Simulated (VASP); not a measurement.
# TiAu (R3m) in VASP: single point with PBEsol

Aim: the single point of TiAu with PBEsol.

Program: VASP 6.6.1. These are calculated values, not measurements. Logs are shortened: lines on timing, memory, paths and dates and some standing lists are left out, and cuts for length are marked.

### 1 The cell of the first run

The structure is trigonal, space group R3m (No. 160). The conventional cell has a = 4.637 Å, b = 4.637 Å, c = 5.679 Å, α = 90.00°, β = 90.00°, γ = 120.00°. Ti (site symmetry 3m) has 1 Au at 1.65 Å within 2.2 Å. Au (site symmetry 3m) has 1 Ti at 1.65 Å within 2.2 Å.

### 2 Single point, PBEsol, collinear spin (shortest bond scaled by 0.58)

File INCAR:

```
SYSTEM = TiAu
PREC     = Accurate       ! precision mode
ENCUT    = 540            ! plane-wave cutoff, eV
EDIFF    = 1E-6           ! SCF threshold, eV
ISMEAR   = -1             ! smearing method
SIGMA    = 0.05           ! smearing width, eV
LREAL    = .FALSE.        ! projectors in reciprocal space
LASPH    = .TRUE.         ! aspherical terms in the spheres
NELM     = 200            ! most SCF steps
ALGO     = Normal         ! electronic algorithm
ISIF     = 2              ! what is computed and relaxed
LWAVE    = .FALSE.        ! write WAVECAR
LCHARG   = .TRUE.         ! write CHGCAR
ISPIN    = 2              ! spin polarisation
MAGMOM   = 1 0            ! initial moments
LORBIT   = 11             ! projections on sites
LMAXMIX  = 4              ! l up to which the mixer works
GGA      = PS             ! functional
LELF     = .TRUE.         ! ELF
LVHAR    = .TRUE.       
NBANDS   = 26             ! bands
GGA_COMPAT= .FALSE.
```

File KPOINTS:

```
Automatic mesh
0
G
  9 9 9
  0 0 0
```

File POSCAR:

```
TiAu
1.0
    3.2789440000      0.0000000000      0.0000000000
    0.0000000000      3.2789440000      0.0000000000
    0.0000000000      0.0000000000      3.2789440000
Ti Au
1 1
Direct
    0.3950000000      0.3950000000      0.3950000000
    0.1050000000      0.1050000000      0.1050000000
```

Potentials or basis: VASP PAW PBE potentials, release 64 (Ti_sv, Au_sv_GW).

Started as:

```console
$ cat potpaw_PBE.64/Ti_sv/POTCAR potpaw_PBE.64/Au_sv_GW/POTCAR > POTCAR
$ mpirun -np 1 vasp_std > vasp.out
```

OUTCAR:

```text
SYSTEM = TiAu
   PREC = Accurate
   ENCUT = 540
   EDIFF = 1E-6
   ISMEAR = -1
   LREAL = .FALSE.
   LASPH = .TRUE.
   NELM = 200
   ISIF = 2
   ISPIN = 2
   LORBIT = 11
   GGA = PS

 ion  position               nearest neighbor table
   1  0.395  0.395  0.395-   2 1.65   2 2.69   2 2.69   2 2.69
   2  0.105  0.105  0.105-   1 1.65   1 2.69   1 2.69   1 2.69

  LATTYP: Found a simple cubic cell.
 ALAT       =     3.2789440000

  Lattice vectors:

 A1 = (   3.2789440000,   0.0000000000,   0.0000000000)
 A2 = (   0.0000000000,   3.2789440000,   0.0000000000)
 A3 = (   0.0000000000,   0.0000000000,   3.2789440000)

Analysis of symmetry for initial positions (statically):
=====================================================================
 Subroutine PRICEL returns:
 Original cell was already a primitive cell.

 Routine SETGRP: Setting up the symmetry group for a
 simple cubic supercell.

 Subroutine GETGRP returns: Found  6 space group operations
 (whereof  6 operations were pure point group operations)
 out of a pool of 48 trial point group operations.

The static configuration has the point symmetry C_3v.

Analysis of symmetry for dynamics (positions and initial velocities):
=====================================================================
 Subroutine PRICEL returns:
 Original cell was already a primitive cell.

 Routine SETGRP: Setting up the symmetry group for a
 simple cubic supercell.

 Subroutine GETGRP returns: Found  6 space group operations
 (whereof  6 operations were pure point group operations)
 out of a pool of 48 trial point group operations.

The dynamic configuration has the point symmetry C_3v.

Analysis of structural, dynamic, and magnetic symmetry:
=====================================================================
 Subroutine PRICEL returns:
 Original cell was already a primitive cell.

 Routine SETGRP: Setting up the symmetry group for a
 simple cubic supercell.

 Subroutine GETGRP returns: Found  6 space group operations
 (whereof  6 operations were pure point group operations)
 out of a pool of 48 trial point group operations.

The overall configuration has the point symmetry C_3v.

 Subroutine INISYM returns: Found  6 space group operations
 (whereof  6 operations are pure point group operations),
 and found     1 'primitive' translations

----------------------------------------------------------------------------------------

                                     Primitive cell

  volume of cell :      35.2535

  direct lattice vectors                    reciprocal lattice vectors
     3.278944000  0.000000000  0.000000000     0.304976236  0.000000000  0.000000000
     0.000000000  3.278944000  0.000000000     0.000000000  0.304976236  0.000000000
     0.000000000  0.000000000  3.278944000     0.000000000  0.000000000  0.304976236

  length of vectors
     3.278944000  3.278944000  3.278944000     0.304976236  0.304976236  0.304976236

  position of ions in fractional coordinates (direct lattice)
     0.395000000  0.395000000  0.395000000
     0.105000000  0.105000000  0.105000000

  ion indices of the primitive-cell ions
   primitive index   ion index
                 1           1
                 2           2

----------------------------------------------------------------------------------------

 KPOINTS: Automatic mesh

Automatic generation of k-mesh.
 Grid dimensions read from file:
 generate k-points for:    9    9    9

 Generating k-lattice:

  Cartesian coordinates                     Fractional coordinates (reciprocal lattice)
     0.033886248  0.000000000  0.000000000     0.111111111  0.000000000  0.000000000
     0.000000000  0.033886248  0.000000000     0.000000000  0.111111111  0.000000000
     0.000000000  0.000000000  0.033886248     0.000000000  0.000000000  0.111111111

  Length of vectors
     0.033886248  0.033886248  0.033886248

  Shift w.r.t. Gamma in fractional coordinates (k-lattice)
     0.000000000  0.000000000  0.000000000

 Subroutine IBZKPT returns following result:
 ===========================================

 Found     85 irreducible k-points:

 Following reciprocal coordinates:
            Coordinates               Weight
  0.000000  0.000000  0.000000      1.000000
  0.111111  0.000000  0.000000      6.000000
  0.222222  0.000000  0.000000      6.000000
  0.333333  0.000000  0.000000      6.000000
  0.444444  0.000000  0.000000      6.000000
  0.111111  0.111111  0.000000      6.000000
[... 16 lines left out ...]
 -0.333333  0.444444  0.000000     12.000000
  0.444444  0.444444  0.000000      6.000000
 [... further k-points ...]
   k-points           NKPTS =     85   k-points in BZ     NKDIM =     85   number of bands    NBANDS=     26
   number of dos      NEDOS =    301   number of ions     NIONS =      2
   total plane-waves  NPLWV =  21952
   dimension x,y,z NGX =    28 NGY =   28 NGZ =   28
   dimension x,y,z NGXF=    56 NGYF=   56 NGZF=   56
   ions per type =               1   1
   NGX,Y,Z   is equivalent  to a cutoff of  14.20, 14.20, 14.20 a.u.
   NGXF,Y,Z  is equivalent  to a cutoff of  28.39, 28.39, 28.39 a.u.
 SYSTEM =  TiAu
   PREC   = accura    normal or accurate (medium, high low for compatibility)
   ISTART =      0    job   : 0-new  1-cont  2-samecut
   ICHARG =      2    charge: 1-file 2-atom 10-const
   ISPIN  =      2    spin polarized calculation?
   LNONCOLLINEAR =      F non collinear calculations
   LSORBIT =      F    spin-orbit coupling
   LASPH  =      T    aspherical Exc in radial PAW
   ENCUT  =  540.0 eV  39.69 Ry    6.30 a.u.   6.21  6.21  6.21*2*pi/ulx,y,z
   NELM   =    200;   NELMIN=  2; NELMDL= -5     # of ELM steps
   EDIFF  = 0.1E-05   stopping-criterion for ELM
   LREAL  =      F    real-space projection
[... 7 lines left out ...]
   TEBEG  =    0.0;   TEEND  =   0.0 temperature during run
   PSTRESS=    0.0 pullay stress
   NELECT =      31.0000    total number of electrons
   NUPDOWN=      -1.0000    fix difference up-down
   EMIN   =  10.00;   EMAX   =-10.00  energy-range for DOS
   EFERMI =   0.00;   METHOD = LEGACY
   ISMEAR =    -1;   SIGMA  =   0.05  broadening in eV -4-tet -1-fermi 0-gaus
   EFERMI_NEDOS =   21; number of points for ismear=-14 and -15
   IALGO  =     38    algorithm
   IMIX   =      4    mixing-type and parameters
     AMIX     =   0.40;   BMIX     =  1.00
     AMIX_MAG =   1.60;   BMIX_MAG =  1.00
  volume/ion in A,a.u.               =      17.63       118.95
  Fermi-wavevector in a.u.,A,eV,Ry     =   1.568416  2.963877 33.469383  2.459930
  Thomas-Fermi vector in A             =   2.670451
   LORBIT       =     11    0 simple, 1 ext, 2 COOP (PROOUT), +10 PAW based schemes
   GGA     = PS    functional components
   LHFCALC =     F    Hartree Fock is set to
   AEXX    =    0.0000 exact exchange contribution
   IVDW    =     0    specifies the selected vdW correction
   LEPSILON=     F    determine dielectric tensor
   LRPA    =     F    only Hartree local field effects (RPA)
 spin polarized calculation
  energy-cutoff  :      540.00
  volume of cell :       35.25
 maximum number of plane-waves:      1021
 NGX is ok and might be reduce to    28
   NGX = 13   NGY = 13   NGZ = 13

 number of electron      30.9999999 magnetization      -0.0027937

 number of electron      30.9999999 magnetization       0.0001729

 Free energy of the ion-electron system (eV)
  ---------------------------------------------------
  ext. energy  EPLUGINS =         0.00000000
  ---------------------------------------------------
  free energy    TOTEN  =        -1.18270640 eV

  energy without entropy =       -1.16515569  energy(sigma->0) =       -1.17393105

 E-fermi :   8.8691     XC(G=0): -12.1074

 val. band max:        8.8613094555   @ k =  -0.1111   0.2222   0.3333
 cond. band min:       8.8707730413   @ k =  -0.2222   0.3333   0.2222
 fundamental gap:      0.0094635858
 Fermi energy:         8.8690772962

 spin component 1

 k-point     1 :       0.0000    0.0000    0.0000
  band No.  band energies     occupation
      1    -100.6481      1.00000
      2     -54.6262      1.00000
      3     -51.5115      1.00000
      4     -51.5115      1.00000
      5     -47.4232      1.00000
      6     -25.5477      1.00000
[... 18 lines left out ...]
     25      19.7364      0.00000
     26      24.4704      0.00000

 k-point     2 :       0.1111    0.0000    0.0000
  band No.  band energies     occupation
      1    -100.6481      1.00000
      2     -54.6274      1.00000
      3     -51.5136      1.00000
      4     -51.5112      1.00000
      5     -47.4210      1.00000
      6     -25.5503      1.00000
[... 18 lines left out ...]
     25      22.2698      0.00000
[... 608 lines left out ...]
     25      23.0434      0.00000
     26      24.1909      0.00000

 k-point    24 :       0.4444    0.4444    0.0000
  band No.  band energies     occupation
      1    -100.6470      1.00000
      2     -54.6471      1.00000
      3     -51.5379      1.00000
      4     -51.5178      1.00000
      5     -47.3949      1.00000
      6     -25.5763      1.00000
[... 18 lines left out ...]
     25      23.8422      0.00000
     26      25.6603      0.00000

 [... further k-points ...]

 spin component 2

 k-point     1 :       0.0000    0.0000    0.0000
  band No.  band energies     occupation
      1    -100.6481      1.00000
      2     -54.6261      1.00000
      3     -51.5115      1.00000
      4     -51.5115      1.00000
      5     -47.4231      1.00000
      6     -25.5477      1.00000
[... 18 lines left out ...]
     25      19.7365      0.00000
     26      24.4705      0.00000

 k-point     2 :       0.1111    0.0000    0.0000
  band No.  band energies     occupation
      1    -100.6481      1.00000
      2     -54.6274      1.00000
      3     -51.5136      1.00000
      4     -51.5112      1.00000
      5     -47.4209      1.00000
      6     -25.5502      1.00000
[... 18 lines left out ...]
     25      22.2698      0.00000
[... 608 lines left out ...]
     25      23.0435      0.00000
     26      24.1910      0.00000

 k-point    24 :       0.4444    0.4444    0.0000
  band No.  band energies     occupation
      1    -100.6470      1.00000
      2     -54.6471      1.00000
      3     -51.5379      1.00000
      4     -51.5178      1.00000
      5     -47.3948      1.00000
      6     -25.5763      1.00000
[... 18 lines left out ...]
     25      23.8423      0.00000
     26      25.7138      0.00000

 [... further k-points ...]
[... 5 lines left out ...]
  --------------------------------------------------------------------------------------
  -------------------------------------------------------------------------------------
  Total       26.7010643     26.7010643     26.7010643     25.2866365     25.2866365     25.2866365
  in kB     1213.4926664   1213.4926664   1213.4926664   1149.2106674   1149.2106674   1149.2106674
  external PRESSURE =    1213.4926664 kB  Pullay stress =       0.0000000 kB

 VOLUME and BASIS-vectors are now :
 -----------------------------------------------------------------------------
  energy-cutoff  :      540.00
  volume of cell :       35.25
      direct lattice vectors                 reciprocal lattice vectors
     3.278944000  0.000000000  0.000000000     0.304976236  0.000000000  0.000000000
     0.000000000  3.278944000  0.000000000     0.000000000  0.304976236  0.000000000
     0.000000000  0.000000000  3.278944000     0.000000000  0.000000000  0.304976236

 POSITION                                       TOTAL-FORCE (eV/Angst)
 -----------------------------------------------------------------------------------
      1.29518      1.29518      1.29518        27.264644     27.264644     27.264644
      0.34429      0.34429      0.34429       -27.264644    -27.264644    -27.264644
 -----------------------------------------------------------------------------------
    total drift:                                0.001239      0.001239      0.001239

  FREE ENERGIE OF THE ION-ELECTRON SYSTEM (eV)
  ---------------------------------------------------
  free  energy   TOTEN  =        -1.1827064031 eV

  energy  without entropy=       -1.1651556940  energy(sigma->0) =       -1.17393105

 total charge

# of ion       s       p       d       f       tot
--------------------------------------------------
    1        2.298   6.330   2.871   0.000  11.499
    2        2.609   6.753   8.449   0.123  17.933
--------------------------------------------------
tot          4.906  13.083  11.320   0.123  29.432

 magnetization (x)

# of ion       s       p       d       f       tot
--------------------------------------------------
    1       -0.000   0.000   0.000   0.000   0.000
    2       -0.000   0.000  -0.000   0.000  -0.000
--------------------------------------------------
tot         -0.000   0.000   0.000   0.000   0.000
```

Run time: 87 s. Hardware: 1 thread of Intel Xeon 6975P-C (Granite Rapids), shared host; peak memory 0.28 GiB.

Results:

```yaml
Free_energy: -1.1827 eV
Pressure: 121.3 GPa
Largest_force: 47.224 eV/Å
Net_moment: 0.00 μB per cell
Valence_electrons_inside_the_program's_atomic_spheres: Ti 11.50; Au 17.93
```

Forces on the atoms (eV/Å):
```
Ti   27.265  27.265  27.265
Au  -27.265 -27.265 -27.265
```

Stress tensor (GPa, compression positive):
```
121.35 114.92 114.92
114.92 121.35 114.92
114.92 114.92 121.35
```

Caveat: the cell differs from its parent crystal (shortest bond scaled by 0.58); atoms lie so close that the PAW spheres overlap strongly, which falsifies energies and pressures; the cell stands under pressure; the PAW data sets were made with another functional, which shifts forces and pressure a little; spin-orbit coupling is left out, which moves the levels of the heavy elements.
